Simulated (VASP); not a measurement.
# AlOs (Pm-3m) in VASP: settings compared

Aim: see how the results for AlOs move with the level of theory and the settings. Levels: LDA, PBEsol+D3(BJ), PBEsol. Tasks: single point.

Everything below comes from runs of VASP 6.6.1. Logs are shortened: lines on timing, memory, paths and dates and some standing lists are left out, and cuts for length are marked.

### 1 The structure

The structure is cubic, space group Pm-3m (No. 221). The conventional cell has a = 2.972 Å, b = 2.972 Å, c = 2.972 Å, α = 90.00°, β = 90.00°, γ = 90.00°. Al (site symmetry m-3m) is surrounded by 8 Os at 2.57 Å. Around Os (site symmetry m-3m) lie 8 Al at 2.57 Å.

The cell comes from a database or a generator and needn't be the stable form of this composition.

### 2 Single point, LDA

File INCAR:

```
PREC = Accurate
ENCUT = 520
EDIFF = 1E-7
ISMEAR = -1
SIGMA = 0.1
LREAL = False
LASPH = True
NELM = 100
ALGO = Normal
ISIF = 2
LWAVE = False
LCHARG = False
NBANDS = 12
```

File KPOINTS:

```
regular mesh
0
Gamma
  9 9 9
```

File POSCAR:

```
AlOs
1.0
    2.9724725947      0.0000000000      0.0000000000
    0.0000000000      2.9724725947      0.0000000000
    0.0000000000      0.0000000000      2.9724725947
Al Os
1 1
Direct
    0.0000000000      0.0000000000      0.0000000000
    0.5000000000      0.5000000000      0.5000000000
```

Potentials or basis: VASP PAW LDA potentials, release 64 (Al, Os).

The run is started by

```sh
$ cat potpaw_LDA.64/Al/POTCAR potpaw_LDA.64/Os/POTCAR > POTCAR
$ mpirun -np 1 vasp_std > vasp.out
```

OUTCAR:

```text
PREC = Accurate
   ENCUT = 520
   EDIFF = 1E-7
   ISMEAR = -1
   LREAL = False
   LASPH = True
   NELM = 100
   ISIF = 2

 ion  position               nearest neighbor table
   1  0.000  0.000  0.000-   2 2.57   2 2.57   2 2.57   2 2.57   2 2.57   2 2.57   2 2.57   2 2.57

   2  0.500  0.500  0.500-   1 2.57   1 2.57   1 2.57   1 2.57   1 2.57   1 2.57   1 2.57   1 2.57

  LATTYP: Found a simple cubic cell.
 ALAT       =     2.9724725947

  Lattice vectors:

 A1 = (   2.9724725947,   0.0000000000,   0.0000000000)
 A2 = (   0.0000000000,   2.9724725947,   0.0000000000)
 A3 = (   0.0000000000,   0.0000000000,   2.9724725947)

Analysis of symmetry for initial positions (statically):
=====================================================================
 Subroutine PRICEL returns:
 Original cell was already a primitive cell.

 Routine SETGRP: Setting up the symmetry group for a
 simple cubic supercell.

 Subroutine GETGRP returns: Found 48 space group operations
 (whereof 48 operations were pure point group operations)
 out of a pool of 48 trial point group operations.

The static configuration has the point symmetry O_h .

Analysis of symmetry for dynamics (positions and initial velocities):
=====================================================================
 Subroutine PRICEL returns:
 Original cell was already a primitive cell.

 Routine SETGRP: Setting up the symmetry group for a
 simple cubic supercell.

 Subroutine GETGRP returns: Found 48 space group operations
 (whereof 48 operations were pure point group operations)
 out of a pool of 48 trial point group operations.

The dynamic configuration has the point symmetry O_h .

 Subroutine INISYM returns: Found 48 space group operations
 (whereof 48 operations are pure point group operations),
 and found     1 'primitive' translations

----------------------------------------------------------------------------------------

                                     Primitive cell

  volume of cell :      26.2636

  direct lattice vectors                    reciprocal lattice vectors
     2.972472595  0.000000000  0.000000000     0.336420259  0.000000000  0.000000000
     0.000000000  2.972472595  0.000000000     0.000000000  0.336420259  0.000000000
     0.000000000  0.000000000  2.972472595     0.000000000  0.000000000  0.336420259

  length of vectors
     2.972472595  2.972472595  2.972472595     0.336420259  0.336420259  0.336420259

  position of ions in fractional coordinates (direct lattice)
     0.000000000  0.000000000  0.000000000
     0.500000000  0.500000000  0.500000000

  ion indices of the primitive-cell ions
   primitive index   ion index
                 1           1
                 2           2

----------------------------------------------------------------------------------------

 KPOINTS: regular mesh

Automatic generation of k-mesh.
 Grid dimensions read from file:
 generate k-points for:    9    9    9

 Generating k-lattice:

  Cartesian coordinates                     Fractional coordinates (reciprocal lattice)
     0.037380029  0.000000000  0.000000000     0.111111111  0.000000000  0.000000000
     0.000000000  0.037380029  0.000000000     0.000000000  0.111111111  0.000000000
     0.000000000  0.000000000  0.037380029     0.000000000  0.000000000  0.111111111

  Length of vectors
     0.037380029  0.037380029  0.037380029

  Shift w.r.t. Gamma in fractional coordinates (k-lattice)
     0.000000000  0.000000000  0.000000000

 Subroutine IBZKPT returns following result:
 ===========================================

 Found     35 irreducible k-points:

 Following reciprocal coordinates:
            Coordinates               Weight
  0.000000  0.000000  0.000000      1.000000
  0.111111  0.000000  0.000000      6.000000
  0.222222  0.000000  0.000000      6.000000
  0.333333  0.000000  0.000000      6.000000
  0.444444  0.000000  0.000000      6.000000
  0.111111  0.111111  0.000000     12.000000
[... 16 lines left out ...]
  0.333333  0.333333  0.111111     24.000000
  0.444444  0.333333  0.111111     48.000000
 [... further k-points ...]
   k-points           NKPTS =     35   k-points in BZ     NKDIM =     35   number of bands    NBANDS=     12
   number of dos      NEDOS =    301   number of ions     NIONS =      2
   total plane-waves  NPLWV =  13824
   dimension x,y,z NGX =    24 NGY =   24 NGZ =   24
   dimension x,y,z NGXF=    48 NGYF=   48 NGZF=   48
   ions per type =               1   1
   NGX,Y,Z   is equivalent  to a cutoff of  13.42, 13.42, 13.42 a.u.
   NGXF,Y,Z  is equivalent  to a cutoff of  26.85, 26.85, 26.85 a.u.
 SYSTEM =  unknown system
   PREC   = accura    normal or accurate (medium, high low for compatibility)
   ISTART =      0    job   : 0-new  1-cont  2-samecut
   ICHARG =      2    charge: 1-file 2-atom 10-const
   ISPIN  =      1    spin polarized calculation?
   LNONCOLLINEAR =      F non collinear calculations
   LSORBIT =      F    spin-orbit coupling
   LASPH  =      T    aspherical Exc in radial PAW
   ENCUT  =  520.0 eV  38.22 Ry    6.18 a.u.   5.53  5.53  5.53*2*pi/ulx,y,z
   NELM   =    100;   NELMIN=  2; NELMDL= -5     # of ELM steps
   EDIFF  = 0.1E-06   stopping-criterion for ELM
   LREAL  =      F    real-space projection
   EDIFFG = 0.1E-05   stopping-criterion for IOM
   NSW    =      0    number of steps for IOM
   IBRION =     -1    ionic relax: 0-MD 1-quasi-New 2-CG
   NFREE  =      0    steps in history (QN), initial steepest desc. (CG)
   ISIF   =      2    stress and relaxation
   ISYM   =      2    0-nonsym 1-usesym 2-fastsym
   POTIM  = 0.5000    time-step for ionic-motion
   TEBEG  =    0.0;   TEEND  =   0.0 temperature during run
   PSTRESS=    0.0 pullay stress
   NELECT =      11.0000    total number of electrons
   NUPDOWN=      -1.0000    fix difference up-down
   EMIN   =  10.00;   EMAX   =-10.00  energy-range for DOS
   EFERMI =   0.00;   METHOD = LEGACY
   ISMEAR =    -1;   SIGMA  =   0.10  broadening in eV -4-tet -1-fermi 0-gaus
   EFERMI_NEDOS =   21; number of points for ismear=-14 and -15
   IALGO  =     38    algorithm
   IMIX   =      4    mixing-type and parameters
     AMIX     =   0.40;   BMIX     =  1.00
     AMIX_MAG =   1.60;   BMIX_MAG =  1.00
  volume/ion in A,a.u.               =      13.13        88.62
  Fermi-wavevector in a.u.,A,eV,Ry     =   1.224864  2.314657 20.412709  1.500292
  Thomas-Fermi vector in A             =   2.359923
   LORBIT       =      0    0 simple, 1 ext, 2 COOP (PROOUT), +10 PAW based schemes
   GGA     = CA    functional components
   LHFCALC =     F    Hartree Fock is set to
   AEXX    =    0.0000 exact exchange contribution
   IVDW    =     0    specifies the selected vdW correction
   LEPSILON=     F    determine dielectric tensor
   LRPA    =     F    only Hartree local field effects (RPA)
 non-spin polarized calculation
  energy-cutoff  :      520.00
  volume of cell :       26.26
 maximum number of plane-waves:       739
 NGX is ok and might be reduce to    24
   NGX = 11   NGY = 11   NGZ = 11

 number of electron      11.0000002 magnetization

 Free energy of the ion-electron system (eV)
  ---------------------------------------------------
  ext. energy  EPLUGINS =         0.00000000
  ---------------------------------------------------
  free energy    TOTEN  =       -17.70586980 eV

  energy without entropy =      -17.67064491  energy(sigma->0) =      -17.68825735

 E-fermi :   9.1586     XC(G=0): -12.9082

 val. band max:        9.1513667326   @ k =   0.3333   0.1111   0.1111
 cond. band min:       9.2021090366   @ k =   0.1111   0.0000   0.0000
 fundamental gap:      0.0507423040
 Fermi energy:         9.1585624097

 k-point     1 :       0.0000    0.0000    0.0000
  band No.  band energies     occupation
      1      -1.8698      2.00000
      2       4.8515      2.00000
      3       4.8515      2.00000
      4       9.5992      0.02411
      5       9.5992      0.02411
      6       9.5992      0.02411
      7      14.9039      0.00000
      8      14.9039      0.00000
      9      14.9039      0.00000
     10      20.9195      0.00000
     11      20.9195      0.00000
     12      22.7541      0.00000

 k-point     2 :       0.1111    0.0000    0.0000
  band No.  band energies     occupation
      1      -1.6119      2.00000
      2       4.9448      2.00000
      3       4.9518      2.00000
      4       9.2021      0.78564
      5       9.2021      0.78563
      6       9.6389      0.01626
      7      13.9194      0.00000
      8      15.4683      0.00000
      9      15.4683      0.00000
     10      20.1594      0.00000
     11      21.4481      0.00000
     12      23.7679      0.00000

 k-point     3 :       0.2222    0.0000    0.0000
  band No.  band energies     occupation
      1      -0.8719      2.00000
      2       5.0515      2.00000
      3       5.1957      2.00000
      4       8.4125      1.99885
      5       8.4125      1.99885
      6       9.7418      0.00585
      7      12.3952      0.00000
      8      16.7571      0.00000
      9      16.7571      0.00000
     10      18.6331      0.00000
     11      21.8922      0.00000
     12      26.5496      0.00000

 k-point     4 :       0.3333    0.0000    0.0000
  band No.  band energies     occupation
      1       0.2503      2.00000
      2       4.6193      2.00000
      3       5.5116      2.00000
      4       7.7156      2.00000
      5       7.7156      2.00000
      6       9.8626      0.00175
      7      11.6907      0.00000
      8      17.2300      0.00000
      9      18.2692      0.00000
     10      18.2692      0.00000
     11      22.1594      0.00000
     12      24.6768      0.00000

 k-point     5 :       0.4444    0.0000    0.0000
  band No.  band energies     occupation
      1       1.5251      2.00000
      2       3.5668      2.00000
      3       5.7402      2.00000
      4       7.3285      2.00000
      5       7.3285      2.00000
      6       9.9439      0.00078
      7      11.8033      0.00000
      8      16.4093      0.00000
      9      19.6104      0.00000
     10      19.6104      0.00000
     11      22.2143      0.00000
     12      23.0952      0.00000
[... 228 lines left out ...]
      1       1.2935      2.00000
      2       4.7856      2.00000
      3       5.9737      2.00000
      4       7.0427      2.00000
      5       7.8763      1.99999
      6       8.4450      1.99841
      7      12.6961      0.00000
      8      15.5193      0.00000
      9      17.8893      0.00000
     10      19.4029      0.00000
     11      21.6605      0.00000
     12      24.2432      0.00000

 k-point    22 :       0.4444    0.2222    0.1111
  band No.  band energies     occupation
      1       2.4629      2.00000
      2       3.7116      2.00000
      3       6.2095      2.00000
      4       6.6282      2.00000
      5       8.3250      1.99952
      6       8.5409      1.99585
      7      11.9850      0.00000
      8      16.5788      0.00000
      9      17.7482      0.00000
     10      18.8014      0.00000
     11      21.0234      0.00000
     12      23.0710      0.00000

 k-point    23 :       0.3333    0.3333    0.1111
  band No.  band energies     occupation
      1       2.0425      2.00000
      2       4.5603      2.00000
      3       6.1948      2.00000
      4       7.0152      2.00000
      5       7.9808      1.99998
      6       8.2775      1.99970
      7      12.6529      0.00000
      8      14.6514      0.00000
      9      18.0059      0.00000
     10      18.7225      0.00000
     11      22.7046      0.00000
     12      23.8254      0.00000

 k-point    24 :       0.4444    0.3333    0.1111
  band No.  band energies     occupation
      1       2.6128      2.00000
      2       4.3179      2.00000
      3       6.1872      2.00000
      4       6.8300      2.00000
      5       8.2523      1.99977
      6       8.7045      1.97889
      7      11.9574      0.00000
      8      14.9495      0.00000
      9      16.9019      0.00000
     10      19.0114      0.00000
     11      22.4919      0.00000
     12      22.8023      0.00000

 [... further k-points ...]

------------------------ aborting loop because EDIFF is reached ----------------------------------------

  FORCE on cell =-STRESS in cart. coord.  units (eV):
  Direction    XX          YY          ZZ          XY          YZ          ZX
  --------------------------------------------------------------------------------------
  -------------------------------------------------------------------------------------
  Total        0.1433901      0.1433901      0.1433901      0.0000000      0.0000000     -0.0000000
  in kB        8.7473430      8.7473430      8.7473430      0.0000000      0.0000000     -0.0000000
  external PRESSURE =       8.7473430 kB  Pullay stress =       0.0000000 kB

 VOLUME and BASIS-vectors are now :
 -----------------------------------------------------------------------------
  energy-cutoff  :      520.00
  volume of cell :       26.26
      direct lattice vectors                 reciprocal lattice vectors
     2.972472595  0.000000000  0.000000000     0.336420259  0.000000000  0.000000000
     0.000000000  2.972472595  0.000000000     0.000000000  0.336420259  0.000000000
     0.000000000  0.000000000  2.972472595     0.000000000  0.000000000  0.336420259

 POSITION                                       TOTAL-FORCE (eV/Angst)
 -----------------------------------------------------------------------------------
      0.00000      0.00000      0.00000         0.000000      0.000000      0.000000
      1.48624      1.48624      1.48624         0.000000      0.000000      0.000000
 -----------------------------------------------------------------------------------
    total drift:                                0.000000     -0.000000     -0.000000

  FREE ENERGIE OF THE ION-ELECTRON SYSTEM (eV)
  ---------------------------------------------------
  free  energy   TOTEN  =       -17.7058697967 eV

  energy  without entropy=      -17.6706449072  energy(sigma->0) =      -17.68825735
```

Run time: 6.7 s. Hardware: 1 thread of Intel Xeon Platinum 8259CL at 2.50GHz (Skylake/Cascade Lake), shared host; peak memory 0.13 GiB.

What came out:

```
Free energy            : -17.7059 eV
Pressure               : 0.9 GPa
Band gap on the k mesh : none (metal or under the smearing width)
```

Levels at points of the mesh, in eV from the Fermi level:
| k point | band 4 | band 5 | band 6 | band 7 | band 8 | band 9 |
| --- | --- | --- | --- | --- | --- | --- |
| (0.00, 0.00, 0.00) | 0.44 | 0.44 | 0.44 | 5.75 | 5.75 | 5.75 |

The run has no spin-orbit coupling, so splittings on Os are missing.

### 3 Single point, PBEsol+D3(BJ)

This run uses another cell than the first one, of 13.06 Å³/atom, 0.995 times its volume.

File INCAR:

```
  ALGO = Normal
  EDIFF = 1E-6
  ENCUT = 520
  GGA = PS
  ISIF = 2
  ISMEAR = -1
  IVDW = 12
  LASPH = T
  LCHARG = F
  LREAL = F
  LWAVE = F
  NBANDS = 12
  NELM = 80
  PREC = Accurate
  SIGMA = 0.1
```

File KPOINTS:

```
k-points
0
Gamma
  9 9 9
```

File POSCAR:

```
AlOs
1.0
    2.9674016688      0.0000000000      0.0000000000
    0.0000000000      2.9674016688      0.0000000000
    0.0000000000      0.0000000000      2.9674016688
Al Os
1 1
Direct
    0.0000000000      0.0000000000      0.0000000000
    0.5000000000      0.5000000000      0.5000000000
```

Potentials or basis: VASP PAW PBE potentials, release 64 (Al, Os).

The run is started by

```sh
$ cat potpaw_PBE.64/Al/POTCAR potpaw_PBE.64/Os/POTCAR > POTCAR
$ mpirun -np 1 vasp_std > vasp.out
```

It took 8.7 s on 1 thread of Intel Xeon Platinum 8259CL at 2.50GHz (Skylake/Cascade Lake), shared host; peak memory 0.15 GiB.

Results (log left out):

```yaml
Free_energy: -18.1957 eV
Pressure: 0.6 GPa
Band_gap_on_the_k_mesh: none (metal or under the smearing width)
Dispersion_energy_per_atom: -0.542 eV
```

Levels at points of the mesh, in eV from the Fermi level:
```
           k point  band 2  band 3  band 4  band 5  band 6  band 7  band 8  band 9  band 10  band 11
(0.00, 0.00, 0.00)   -4.36   -4.36    0.46    0.46    0.46    5.78    5.78    5.78    11.75    11.75
```

Caveat: the PAW data sets were made with another functional, which shifts forces and pressure a little; pairwise dispersion overbinds metals, which lowers pressure and volume.

[end of part 1 of 2]
